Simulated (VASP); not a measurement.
# Hf2InC under strain, part 2 of 4

Aim: follow the pressure of Hf2InC through compression, expansion and shear. All runs use PBEsol. Left out of this account: 1 further run (self-consistent run: a reference on another mesh). The start is a computed cell from the Materials Project.

VASP 6.6.1; PBEsol; plane waves and PAW (Hf_pv, In_d, C).

Still holding for the runs below: Spin-orbit coupling is off here; with elements this heavy it splits and shifts levels by tenths of an eV or more.

So far, pressure (GPa): step 2 (bands, cell as listed) -2.93.

### 3. Bands, volume times 1.04

The cell is expanded evenly, with fractional positions held.

INCAR

```
SYSTEM = Hf2InC
PREC = Accurate
ENCUT = 520
EDIFF = 1E-06
NELM = 100
ISMEAR = -1
SIGMA = 0.05
LREAL = .FALSE.
ALGO = Normal
GGA = PS
NBANDS = 57
LASPH = .TRUE.
LORBIT = 11
LWAVE = .FALSE.
LCHARG = .FALSE.
KPAR = 8
```

POSCAR

```
Hf2InC
1.0
    3.3536273642      0.0000000000      0.0000000000
   -1.6768136821      2.9043264922      0.0000000000
    0.0000000000      0.0000000000     14.9677974141
Hf In C
4 2 2
Direct
    0.6666666700      0.3333333300      0.5822616500
    0.3333333300      0.6666666700      0.0822616500
    0.3333333300      0.6666666700      0.4177383500
    0.6666666700      0.3333333300      0.9177383500
    0.6666666700      0.3333333300      0.2500000000
    0.3333333300      0.6666666700      0.7500000000
    0.0000000000      0.0000000000      0.5000000000
    0.0000000000      0.0000000000      0.0000000000
```

KPOINTS

```
Automatic mesh
0
Gamma
10 10 2
0 0 0
```

KPOINTS_OPT

```
Line mode
12
Line-mode
Reciprocal
  0.00000000   0.00000000   0.00000000 GAMMA
  0.50000000   0.00000000   0.00000000 M

  0.50000000   0.00000000   0.00000000 M
  0.33333333   0.33333333   0.00000000 K

  0.33333333   0.33333333   0.00000000 K
  0.00000000   0.00000000   0.00000000 GAMMA

  0.00000000   0.00000000   0.00000000 GAMMA
  0.00000000   0.00000000   0.50000000 A

  0.00000000   0.00000000   0.50000000 A
  0.50000000   0.00000000   0.50000000 L

  0.50000000   0.00000000   0.50000000 L
  0.33333333   0.33333333   0.50000000 H

  0.33333333   0.33333333   0.50000000 H
  0.00000000   0.00000000   0.50000000 A

  0.50000000   0.00000000   0.50000000 L
  0.50000000   0.00000000   0.00000000 M

  0.33333333   0.33333333   0.00000000 K
  0.33333333   0.33333333   0.50000000 H
```

The projector-augmented-wave data sets are Hf_pv, In_d and C (PBE family, release 64).

Run with:

```console
$ mpirun -np 8 vasp_std
```

Log:

```text
[banner, memory and clock lines left out]
running    8 mpi-ranks, on    1 nodes
 distrk:  each k-point on    1 cores,    8 groups
 distr:  one band on    1 cores,    1 groups

 POSCAR found type information on POSCAR HfInC
 POSCAR found :  3 types and       8 ions
 [... a notice as in an earlier step ...]

 [... a notice as in an earlier step ...]

 LDA part: xc-table for (Slater+PW92), standard interpolation
 POSCAR, INCAR and KPOINTS ok, starting setup
 FFT: planning ... GRIDC
 FFT: planning ... GRID_SOFT
 FFT: planning ... GRID
 WAVECAR not read
 entering main loop
       N       E                     dE             d eps       ncg     rms          rms(c)
DAV:   1     0.645506990544E+03    0.64551E+03   -0.34640E+04  3192   0.149E+03
DAV:   2     0.364974640143E+01   -0.64186E+03   -0.60028E+03  3288   0.425E+02
DAV:   3    -0.765071639219E+02   -0.80157E+02   -0.75587E+02  3731   0.134E+02
DAV:   4    -0.822886195526E+02   -0.57815E+01   -0.56821E+01  4336   0.324E+01
DAV:   5    -0.825316889304E+02   -0.24307E+00   -0.24261E+00  4464   0.670E+00    0.102E+02
DAV:   6    -0.733080706434E+02    0.92236E+01   -0.25011E+01  4178   0.195E+01    0.606E+01
DAV:   7    -0.734168436292E+02   -0.10877E+00   -0.64390E+00  3728   0.875E+00    0.181E+01
DAV:   8    -0.733677481681E+02    0.49095E-01   -0.56570E-01  3913   0.299E+00    0.394E+00
DAV:   9    -0.733449498038E+02    0.22798E-01   -0.11650E-01  3958   0.148E+00    0.201E+00
DAV:  10    -0.733434625626E+02    0.14872E-02   -0.22233E-02  4158   0.663E-01    0.935E-01
DAV:  11    -0.733431355959E+02    0.32697E-03   -0.34524E-03  4199   0.285E-01    0.592E-01
DAV:  12    -0.733431363060E+02   -0.71014E-06   -0.36335E-04  4197   0.720E-02    0.504E-01
DAV:  13    -0.733430589392E+02    0.77367E-04   -0.56411E-04  3925   0.777E-02    0.142E-01
DAV:  14    -0.733430480752E+02    0.10864E-04   -0.67588E-05  3855   0.289E-02    0.584E-02
DAV:  15    -0.733430464787E+02    0.15965E-05   -0.90325E-06  3575   0.902E-03    0.116E-02
DAV:  16    -0.733430467044E+02   -0.22574E-06   -0.34189E-07  2268   0.317E-03
   1 F= -.73343047E+02 E0= -.73333432E+02  d E =-.192303E-01
 Start KPOINTS_OPT (optional k-point list driver)
k-point batch [1-28\108]
       N       E                     dE             ncg
DAV:   1     0.108640109853E+04   -0.57608E+05     3200
DAV:   2    -0.165676037234E+05   -0.17654E+05     3240
DAV:   3    -0.187287949997E+05   -0.21612E+04     3696
DAV:   4    -0.188784962946E+05   -0.14970E+03     4200
DAV:   5    -0.188854813070E+05   -0.69850E+01     4496
DAV:   6    -0.188856611107E+05   -0.17980E+00     4872
DAV:   7    -0.188856650199E+05   -0.39091E-02     4720
DAV:   8    -0.188856650971E+05   -0.77214E-04     4696
DAV:   9    -0.188856650985E+05   -0.14104E-05     2960
DAV:  10    -0.188856650988E+05   -0.31066E-06     2584
[...]
k-point batch [85-108\108]
       N       E                     dE             ncg
DAV:   1     0.141496652015E+04   -0.65879E+05     2768
DAV:   2    -0.135155086709E+05   -0.14930E+05     2792
DAV:   3    -0.153247208149E+05   -0.18092E+04     3047
DAV:   4    -0.154500133330E+05   -0.12529E+03     3640
DAV:   5    -0.154559300756E+05   -0.59167E+01     3816
DAV:   6    -0.154560798138E+05   -0.14974E+00     4071
DAV:   7    -0.154560836328E+05   -0.38190E-02     4016
DAV:   8    -0.154560836930E+05   -0.60148E-04     3928
DAV:   9    -0.154560836942E+05   -0.12534E-05     2568
DAV:  10    -0.154560836945E+05   -0.27865E-06     2104
```

Wall time 2.6 min (8 MPI ranks of AMD EPYC 7R43, shared host); peak memory 4.1 GiB.

From OUTCAR (step 3):

```text
  LATTYP: Found a hexagonal cell.
 ALAT       =     3.3536273642
 C/A-ratio  =     4.4631665324

 Found     28 irreducible k-points:

   ENCUT  =  520.0 eV  38.22 Ry    6.18 a.u.   6.24  6.24 27.83*2*pi/ulx,y,z

   NELECT =      74.0000    total number of electrons

 E-fermi :   6.0807

 k-point     1 :       0.0000    0.0000    0.0000
  band No.  band energies     occupation
    ...
     30       3.3178      2.00000
     31       3.3324      2.00000
     32       3.3357      2.00000
     33       3.3357      2.00000
     34       4.4171      2.00000
     35       6.5325      0.00024
     36       7.0935      0.00000
     37       7.2719      0.00000
     38       7.2719      0.00000
     39       7.2859      0.00000
    ...

 k-point     2 :       0.1000    0.0000    0.0000
  band No.  band energies     occupation
    ...
     30       3.0579      2.00000
     31       3.3625      2.00000
     32       3.3776      2.00000
     33       4.0119      2.00000
     34       4.4423      2.00000
     35       6.5870      0.00008
     36       6.8171      0.00000
     37       6.8285      0.00000
     38       7.1874      0.00000
     39       7.4381      0.00000
    ...

  Total       -7.6444750     -7.6444750     -7.5076667      0.0000000     -0.0000000      0.0000000
  in kB      -84.0117655    -84.0117654    -82.5082603      0.0000000     -0.0000000      0.0000000
  external PRESSURE =     -83.5105971 kB  Pullay stress =       0.0000000 kB

  energy-cutoff  :      520.00
  volume of cell :      145.79
      direct lattice vectors                 reciprocal lattice vectors
     3.353627364  0.000000000  0.000000000     0.298184590  0.172156953  0.000000000
    -1.676813682  2.904326492  0.000000000     0.000000000  0.344313906  0.000000000
     0.000000000  0.000000000 14.967797414     0.000000000  0.000000000  0.066810097

 POSITION                                       TOTAL-FORCE (eV/Angst)
 -----------------------------------------------------------------------------------
      1.67681      0.96811      8.71517         0.000000     -0.000000     -0.543810
     -0.00000      1.93622      1.23128        -0.000000      0.000000     -0.543810
     -0.00000      1.93622      6.25262        -0.000000      0.000000      0.543810
      1.67681      0.96811     13.73652        -0.000000     -0.000000      0.543810
      1.67681      0.96811      3.74195        -0.000000      0.000000      0.000000
     -0.00000      1.93622     11.22585         0.000000     -0.000000      0.000000
      0.00000      0.00000      7.48390        -0.000000     -0.000000      0.000000
      0.00000      0.00000      0.00000         0.000000     -0.000000      0.000000
 -----------------------------------------------------------------------------------
    total drift:                               -0.000008      0.000005     -0.000000

  FREE ENERGIE OF THE ION-ELECTRON SYSTEM (eV)
  ---------------------------------------------------
  free  energy   TOTEN  =       -73.3430467044 eV

  energy  without entropy=      -73.3238163588  energy(sigma->0) =      -73.33343153

 total charge
# of ion       s       p       d       tot
------------------------------------------
    1        0.306   6.494   1.617   8.417
    2        0.306   6.494   1.617   8.417
    3        0.306   6.494   1.617   8.417
    4        0.306   6.494   1.617   8.417
    5        0.903   0.735   9.837  11.475
    6        0.903   0.735   9.837  11.475
    7        0.860   1.509   0.000   2.369
    8        0.860   1.509   0.000   2.369
--------------------------------------------------
tot          4.749  30.466  26.143  61.358

[... 4 parts as in an earlier step ...]

[... 7 further parts left out ...]
```

Numbers from this step:

```yaml
free_energy_toten: -73.3430 eV
energy_at_zero_smearing: -73.3334 eV
fermi_energy: 6.081 eV
pressure: -8.351 GPa
```

Electronic bands along the path, in eV, zero at the Fermi level; # counts the bands kept:

```tsv
point	#11	#12	#13	#14	#15	#16	#17	#18
Γ	0.45	1.01	1.19	1.19	1.21	1.21	2.78	2.78
0.45 of the way	-0.44	-0.38	0.46	0.84	1.49	1.85	2.02	2.16
M	-1.60	-1.51	-0.95	-0.92	1.90	2.89	2.90	3.32
0.45 of the way	-1.27	-1.05	-0.93	-0.62	1.13	2.03	2.05	2.11
K	-1.01	-1.01	-1.00	-1.00	-0.03	1.48	1.61	1.61
0.45 of the way	-0.88	-0.22	0.04	0.36	0.58	1.39	2.12	2.19
Γ	0.45	1.01	1.19	1.19	1.21	1.21	2.78	2.78
0.45 of the way	0.55	0.96	1.19	1.19	1.20	1.20	2.80	2.80
A	0.79	0.79	1.20	1.20	1.20	1.20	2.87	2.87
0.55 of the way	-0.75	-0.75	0.28	0.28	1.91	1.91	2.17	2.17
L	-1.54	-1.54	-0.94	-0.94	2.39	2.39	3.13	3.13
0.45 of the way	-1.19	-1.19	-0.71	-0.71	1.42	1.42	2.21	2.21
H	-1.17	-1.17	-0.84	-0.84	0.65	0.65	1.55	1.55
0.55 of the way	-0.50	-0.50	0.59	0.59	1.08	1.08	2.40	2.40
A	0.79	0.79	1.20	1.20	1.20	1.20	2.87	2.87
jump to L	-1.54	-1.54	-0.94	-0.94	2.39	2.39	3.13	3.13
0.55 of the way	-1.58	-1.52	-0.95	-0.92	2.02	2.77	2.94	3.34
M	-1.60	-1.51	-0.95	-0.92	1.90	2.89	2.90	3.32
jump to K	-1.01	-1.01	-1.00	-1.00	-0.03	1.48	1.61	1.61
0.55 of the way	-1.13	-1.13	-0.88	-0.88	0.22	1.13	1.58	1.58
H	-1.17	-1.17	-0.84	-0.84	0.65	0.65	1.55	1.55
```

Of the projections kept (Hf, In, C), the largest for each band there; the rest of the weight can lie on other orbitals:

```tsv
point	#11	#12	#13	#14	#15	#16	#17	#18
Γ	Hf 0.89	Hf 0.98	Hf 1.00	Hf 1.00	Hf 1.00	Hf 1.00	Hf 0.97	Hf 0.97
M	Hf 0.99	Hf 0.97	Hf 0.68	Hf 0.68	Hf 0.83	Hf 0.78	Hf 0.77	Hf 0.71
K	In 0.56	In 0.56	Hf 0.76	Hf 0.76	Hf 0.96	Hf 0.86	Hf 0.75	Hf 0.75
Γ	Hf 0.89	Hf 0.98	Hf 1.00	Hf 1.00	Hf 1.00	Hf 1.00	Hf 0.97	Hf 0.97
A	Hf 0.94	Hf 0.94	Hf 1.00	Hf 1.00	Hf 1.00	Hf 1.00	Hf 0.98	Hf 0.98
L	Hf 0.97	Hf 0.97	Hf 0.68	Hf 0.68	Hf 0.79	Hf 0.79	Hf 0.76	Hf 0.76
```

Force by atom:

```tsv
atom	x (eV/Å)	y (eV/Å)	z (eV/Å)	size
Hf1	0.000	0.000	-0.544	0.544
Hf2	0.000	0.000	-0.544	0.544
Hf3	0.000	0.000	0.544	0.544
Hf4	0.000	0.000	0.544	0.544
In5	0.000	0.000	0.000	0.000
In6	0.000	0.000	0.000	0.000
C7	0.000	0.000	0.000	0.000
C8	0.000	0.000	0.000	0.000
```

 The pressure is -8.35 GPa.

For the pressure, step 2 gave -2.93 GPa; this run, with cell volume +4.0 %, gives -8.35 GPa.

### 4. Bands, volume times 1.08

The cell is expanded evenly, with fractional positions held.

INCAR is that of step 3.

Changes to POSCAR since step 3:

```diff
@@ -2,5 +2,5 @@
 1.0
-    3.3536273642      0.0000000000      0.0000000000
-   -1.6768136821      2.9043264922      0.0000000000
-    0.0000000000      0.0000000000     14.9677974141
+    3.3960828505      0.0000000000      0.0000000000
+   -1.6980414253      2.9410940219      0.0000000000
+    0.0000000000      0.0000000000     15.1572833197
 Hf In C
```

KPOINTS is that of step 3.

KPOINTS_OPT is that of step 3.

Run with:

```console
$ mpirun -np 8 vasp_std
```

Log:

```text
[... set-up lines as in an earlier step ...]
 entering main loop
       N       E                     dE             d eps       ncg     rms          rms(c)
DAV:   1     0.643684734680E+03    0.64368E+03   -0.34724E+04  3216   0.148E+03
DAV:   2     0.433766374178E+01   -0.63935E+03   -0.59888E+03  3240   0.425E+02
DAV:   3    -0.760936647635E+02   -0.80431E+02   -0.75708E+02  3731   0.133E+02
DAV:   4    -0.818172904986E+02   -0.57236E+01   -0.56238E+01  4312   0.320E+01
DAV:   5    -0.820642874170E+02   -0.24700E+00   -0.24648E+00  4512   0.680E+00    0.956E+01
DAV:   6    -0.729656232127E+02    0.90987E+01   -0.25079E+01  4260   0.197E+01    0.574E+01
DAV:   7    -0.730460248031E+02   -0.80402E-01   -0.64074E+00  3783   0.883E+00    0.174E+01
DAV:   8    -0.729999038798E+02    0.46121E-01   -0.59903E-01  4052   0.300E+00    0.379E+00
DAV:   9    -0.729757271277E+02    0.24177E-01   -0.13192E-01  3950   0.152E+00    0.214E+00
DAV:  10    -0.729738044557E+02    0.19227E-02   -0.25131E-02  4128   0.695E-01    0.104E+00
DAV:  11    -0.729733893872E+02    0.41507E-03   -0.40710E-03  4191   0.306E-01    0.626E-01
DAV:  12    -0.729734053173E+02   -0.15930E-04   -0.48021E-04  4196   0.793E-02    0.561E-01
DAV:  13    -0.729733098503E+02    0.95467E-04   -0.86839E-04  3841   0.906E-02    0.187E-01
DAV:  14    -0.729732840655E+02    0.25785E-04   -0.12012E-04  3992   0.366E-02    0.609E-02
DAV:  15    -0.729732829208E+02    0.11447E-05   -0.10537E-05  3502   0.104E-02    0.204E-02
DAV:  16    -0.729732827459E+02    0.17494E-06   -0.37824E-07  2290   0.350E-03
   1 F= -.72973283E+02 E0= -.72963359E+02  d E =-.198482E-01
 Start KPOINTS_OPT (optional k-point list driver)
k-point batch [1-28\108]
       N       E                     dE             ncg
DAV:   1     0.291341950291E+03   -0.57735E+05     3208
DAV:   2    -0.172134489128E+05   -0.17505E+05     3240
DAV:   3    -0.193963323393E+05   -0.21829E+04     3742
DAV:   4    -0.195499818323E+05   -0.15365E+03     4248
DAV:   5    -0.195570789174E+05   -0.70971E+01     4584
DAV:   6    -0.195572577996E+05   -0.17888E+00     4815
DAV:   7    -0.195572621266E+05   -0.43270E-02     4832
DAV:   8    -0.195572621981E+05   -0.71447E-04     4702
DAV:   9    -0.195572621995E+05   -0.14002E-05     2944
DAV:  10    -0.195572621998E+05   -0.34444E-06     2536
[...]
k-point batch [85-108\108]
       N       E                     dE             ncg
DAV:   1     0.752088520405E+03   -0.65337E+05     2737
DAV:   2    -0.141196568976E+05   -0.14872E+05     2784
DAV:   3    -0.158849593011E+05   -0.17653E+04     3101
DAV:   4    -0.160113425849E+05   -0.12638E+03     3680
DAV:   5    -0.160172691591E+05   -0.59266E+01     3976
DAV:   6    -0.160173964584E+05   -0.12730E+00     4104
DAV:   7    -0.160173992308E+05   -0.27724E-02     4088
DAV:   8    -0.160173992804E+05   -0.49687E-04     4056
DAV:   9    -0.160173992815E+05   -0.10159E-05     2568
DAV:  10    -0.160173992817E+05   -0.22584E-06     2200
```

Wall time 2.9 min (8 MPI ranks); peak memory 4.3 GiB; 22 min of CPU time.

OUTCAR, selected parts (step 4):

```text
  LATTYP: Found a hexagonal cell.
 ALAT       =     3.3960828505
 C/A-ratio  =     4.4631665324

 Found     28 irreducible k-points:

   dimension x,y,z NGX =    28 NGY =   28 NGZ =  120
   dimension x,y,z NGXF=    56 NGYF=   56 NGZF=  240

   ENCUT  =  520.0 eV  38.22 Ry    6.18 a.u.   6.31  6.31 28.18*2*pi/ulx,y,z

   NELECT =      74.0000    total number of electrons

 E-fermi :   5.7822

 k-point     1 :       0.0000    0.0000    0.0000
  band No.  band energies     occupation
    ...
     30       3.1012      2.00000
     31       3.1012      2.00000
     32       3.1176      2.00000
     33       3.1176      2.00000
     34       4.1571      2.00000
     35       6.1763      0.00075
     36       6.7595      0.00000
     37       6.9305      0.00000
     38       6.9305      0.00000
     39       6.9443      0.00000
    ...

 k-point     2 :       0.1000    0.0000    0.0000
  band No.  band energies     occupation
    ...
     30       2.8362      2.00000
     31       3.1409      2.00000
     32       3.1547      2.00000
     33       3.7213      2.00000
     34       4.1817      2.00000
     35       6.2429      0.00020
     36       6.4944      0.00000
     37       6.5076      0.00000
     38       6.8508      0.00000
     39       7.0889      0.00000
    ...

  Total      -12.0111360    -12.0111360    -12.0828905      0.0000000     -0.0000000      0.0000000
  in kB     -127.1118712   -127.1118712   -127.8712378      0.0000000     -0.0000000      0.0000000
  external PRESSURE =    -127.3649934 kB  Pullay stress =       0.0000000 kB

  energy-cutoff  :      520.00
  volume of cell :      151.39
      direct lattice vectors                 reciprocal lattice vectors
     3.396082851  0.000000000  0.000000000     0.294456892  0.170004766  0.000000000
    -1.698041425  2.941094022  0.000000000     0.000000000  0.340009531  0.000000000
     0.000000000  0.000000000 15.157283320     0.000000000  0.000000000  0.065974883

 POSITION                                       TOTAL-FORCE (eV/Angst)
 -----------------------------------------------------------------------------------
      1.69804      0.98036      8.82550         0.000000      0.000000     -0.872079
     -0.00000      1.96073      1.24686        -0.000000     -0.000000     -0.872079
     -0.00000      1.96073      6.33178         0.000000     -0.000000      0.872079
      1.69804      0.98036     13.91042        -0.000000      0.000000      0.872079
      1.69804      0.98036      3.78932        -0.000000      0.000000     -0.000000
     -0.00000      1.96073     11.36796         0.000000     -0.000000     -0.000000
      0.00000      0.00000      7.57864        -0.000000      0.000000     -0.000000
      0.00000      0.00000      0.00000        -0.000000      0.000000     -0.000000
 -----------------------------------------------------------------------------------
    total drift:                               -0.000008      0.000005     -0.000000

  FREE ENERGIE OF THE ION-ELECTRON SYSTEM (eV)
  ---------------------------------------------------
  free  energy   TOTEN  =       -72.9732827459 eV

  energy  without entropy=      -72.9534345042  energy(sigma->0) =      -72.96335863

 total charge
# of ion       s       p       d       tot
------------------------------------------
    1        0.297   6.460   1.571   8.328
    2        0.297   6.460   1.571   8.328
    3        0.297   6.460   1.571   8.328
    4        0.297   6.460   1.571   8.328
    5        0.900   0.706   9.835  11.441
    6        0.900   0.706   9.835  11.441
    7        0.856   1.485   0.000   2.341
    8        0.856   1.485   0.000   2.341
--------------------------------------------------
tot          4.701  30.222  25.952  60.876

[... 4 parts as in an earlier step ...]

[... 6 further parts left out ...]
```

This step gave:

* free energy (TOTEN): -72.9733 eV
* energy at zero smearing: -72.9634 eV
* Fermi energy: 5.782 eV
* pressure: -12.74 GPa

The electronic bands at the labelled points (eV, zero at the Fermi level; # counts the bands kept):

```tsv
point	#11	#12	#13	#14	#15	#16	#17	#18
Γ	0.39	0.98	1.15	1.15	1.16	1.16	2.66	2.66
0.45 of the way	-0.42	-0.36	0.44	0.80	1.43	1.77	1.93	2.07
M	-1.54	-1.45	-0.95	-0.92	1.78	2.75	2.78	3.17
0.45 of the way	-1.25	-1.00	-0.93	-0.60	1.09	1.95	1.95	2.00
K	-1.00	-1.00	-0.99	-0.99	-0.02	1.43	1.52	1.52
0.45 of the way	-0.84	-0.21	0.04	0.34	0.57	1.34	2.03	2.09
Γ	0.39	0.98	1.15	1.15	1.16	1.16	2.66	2.66
0.55 of the way	0.54	0.91	1.15	1.15	1.16	1.16	2.68	2.68
A	0.75	0.75	1.16	1.16	1.16	1.16	2.74	2.74
0.45 of the way	-0.39	-0.39	0.58	0.58	1.77	1.77	1.85	1.85
L	-1.48	-1.48	-0.94	-0.94	2.25	2.25	3.01	3.01
0.55 of the way	-1.11	-1.11	-0.60	-0.60	1.06	1.06	1.91	1.91
H	-1.15	-1.15	-0.84	-0.84	0.63	0.63	1.47	1.47
0.45 of the way	-0.61	-0.61	0.27	0.27	0.89	0.89	2.31	2.31
A	0.75	0.75	1.16	1.16	1.16	1.16	2.74	2.74
jump to L	-1.48	-1.48	-0.94	-0.94	2.25	2.25	3.01	3.01
0.45 of the way	-1.51	-1.46	-0.95	-0.93	1.94	2.57	2.85	3.20
M	-1.54	-1.45	-0.95	-0.92	1.78	2.75	2.78	3.17
jump to K	-1.00	-1.00	-0.99	-0.99	-0.02	1.43	1.52	1.52
0.55 of the way	-1.11	-1.11	-0.88	-0.88	0.22	1.09	1.49	1.49
H	-1.15	-1.15	-0.84	-0.84	0.63	0.63	1.47	1.47
```

Of the projections kept (Hf, In, C), the largest for each band there; the rest of the weight can lie on other orbitals:

```tsv
point	#11	#12	#13	#14	#15	#16	#17	#18
Γ	Hf 0.88	Hf 0.98	Hf 1.00	Hf 1.00	Hf 1.00	Hf 1.00	Hf 0.97	Hf 0.97
M	Hf 0.98	Hf 0.97	Hf 0.69	Hf 0.68	Hf 0.84	Hf 0.78	Hf 0.79	Hf 0.71
K	In 0.56	In 0.56	Hf 0.76	Hf 0.76	Hf 0.96	Hf 0.87	Hf 0.76	Hf 0.76
Γ	Hf 0.88	Hf 0.98	Hf 1.00	Hf 1.00	Hf 1.00	Hf 1.00	Hf 0.97	Hf 0.97
A	Hf 0.94	Hf 0.94	Hf 1.00	Hf 1.00	Hf 1.00	Hf 1.00	Hf 0.98	Hf 0.98
L	Hf 0.97	Hf 0.97	Hf 0.68	Hf 0.68	Hf 0.80	Hf 0.80	Hf 0.77	Hf 0.77
```

Force by atom:

```tsv
atom	x (eV/Å)	y (eV/Å)	z (eV/Å)	size
Hf1	0.000	0.000	-0.872	0.872
Hf2	0.000	0.000	-0.872	0.872
Hf3	0.000	0.000	0.872	0.872
Hf4	0.000	0.000	0.872	0.872
In5	0.000	0.000	0.000	0.000
In6	0.000	0.000	0.000	0.000
C7	0.000	0.000	0.000	0.000
C8	0.000	0.000	0.000	0.000
```

 The pressure is -12.74 GPa.

For the pressure, step 2 gave -2.93 GPa; this run, with cell volume +8.0 %, gives -12.7 GPa.

(Part 2 of 4 ends here.)

[Lines on the potential files, build, host, timing and source positions are cut from VASP's logs without a mark.]

[Logs are printed without paths, hosts, clocks, repeated set-up lines and the standing remarks that a program may print on its own settings, such as how far it seeks lower states.]

[Hosts, paths, dates, database ids (printed as entryN), source tags and the programs' standing remarks are cut or masked in the printed files.]

[A measured line is paired with the nearest computed mode of its activity, which favours agreement.]

[In band tables of VASP the shares of atoms and orbitals are scaled to a sum of 1 inside the atoms' spheres.]
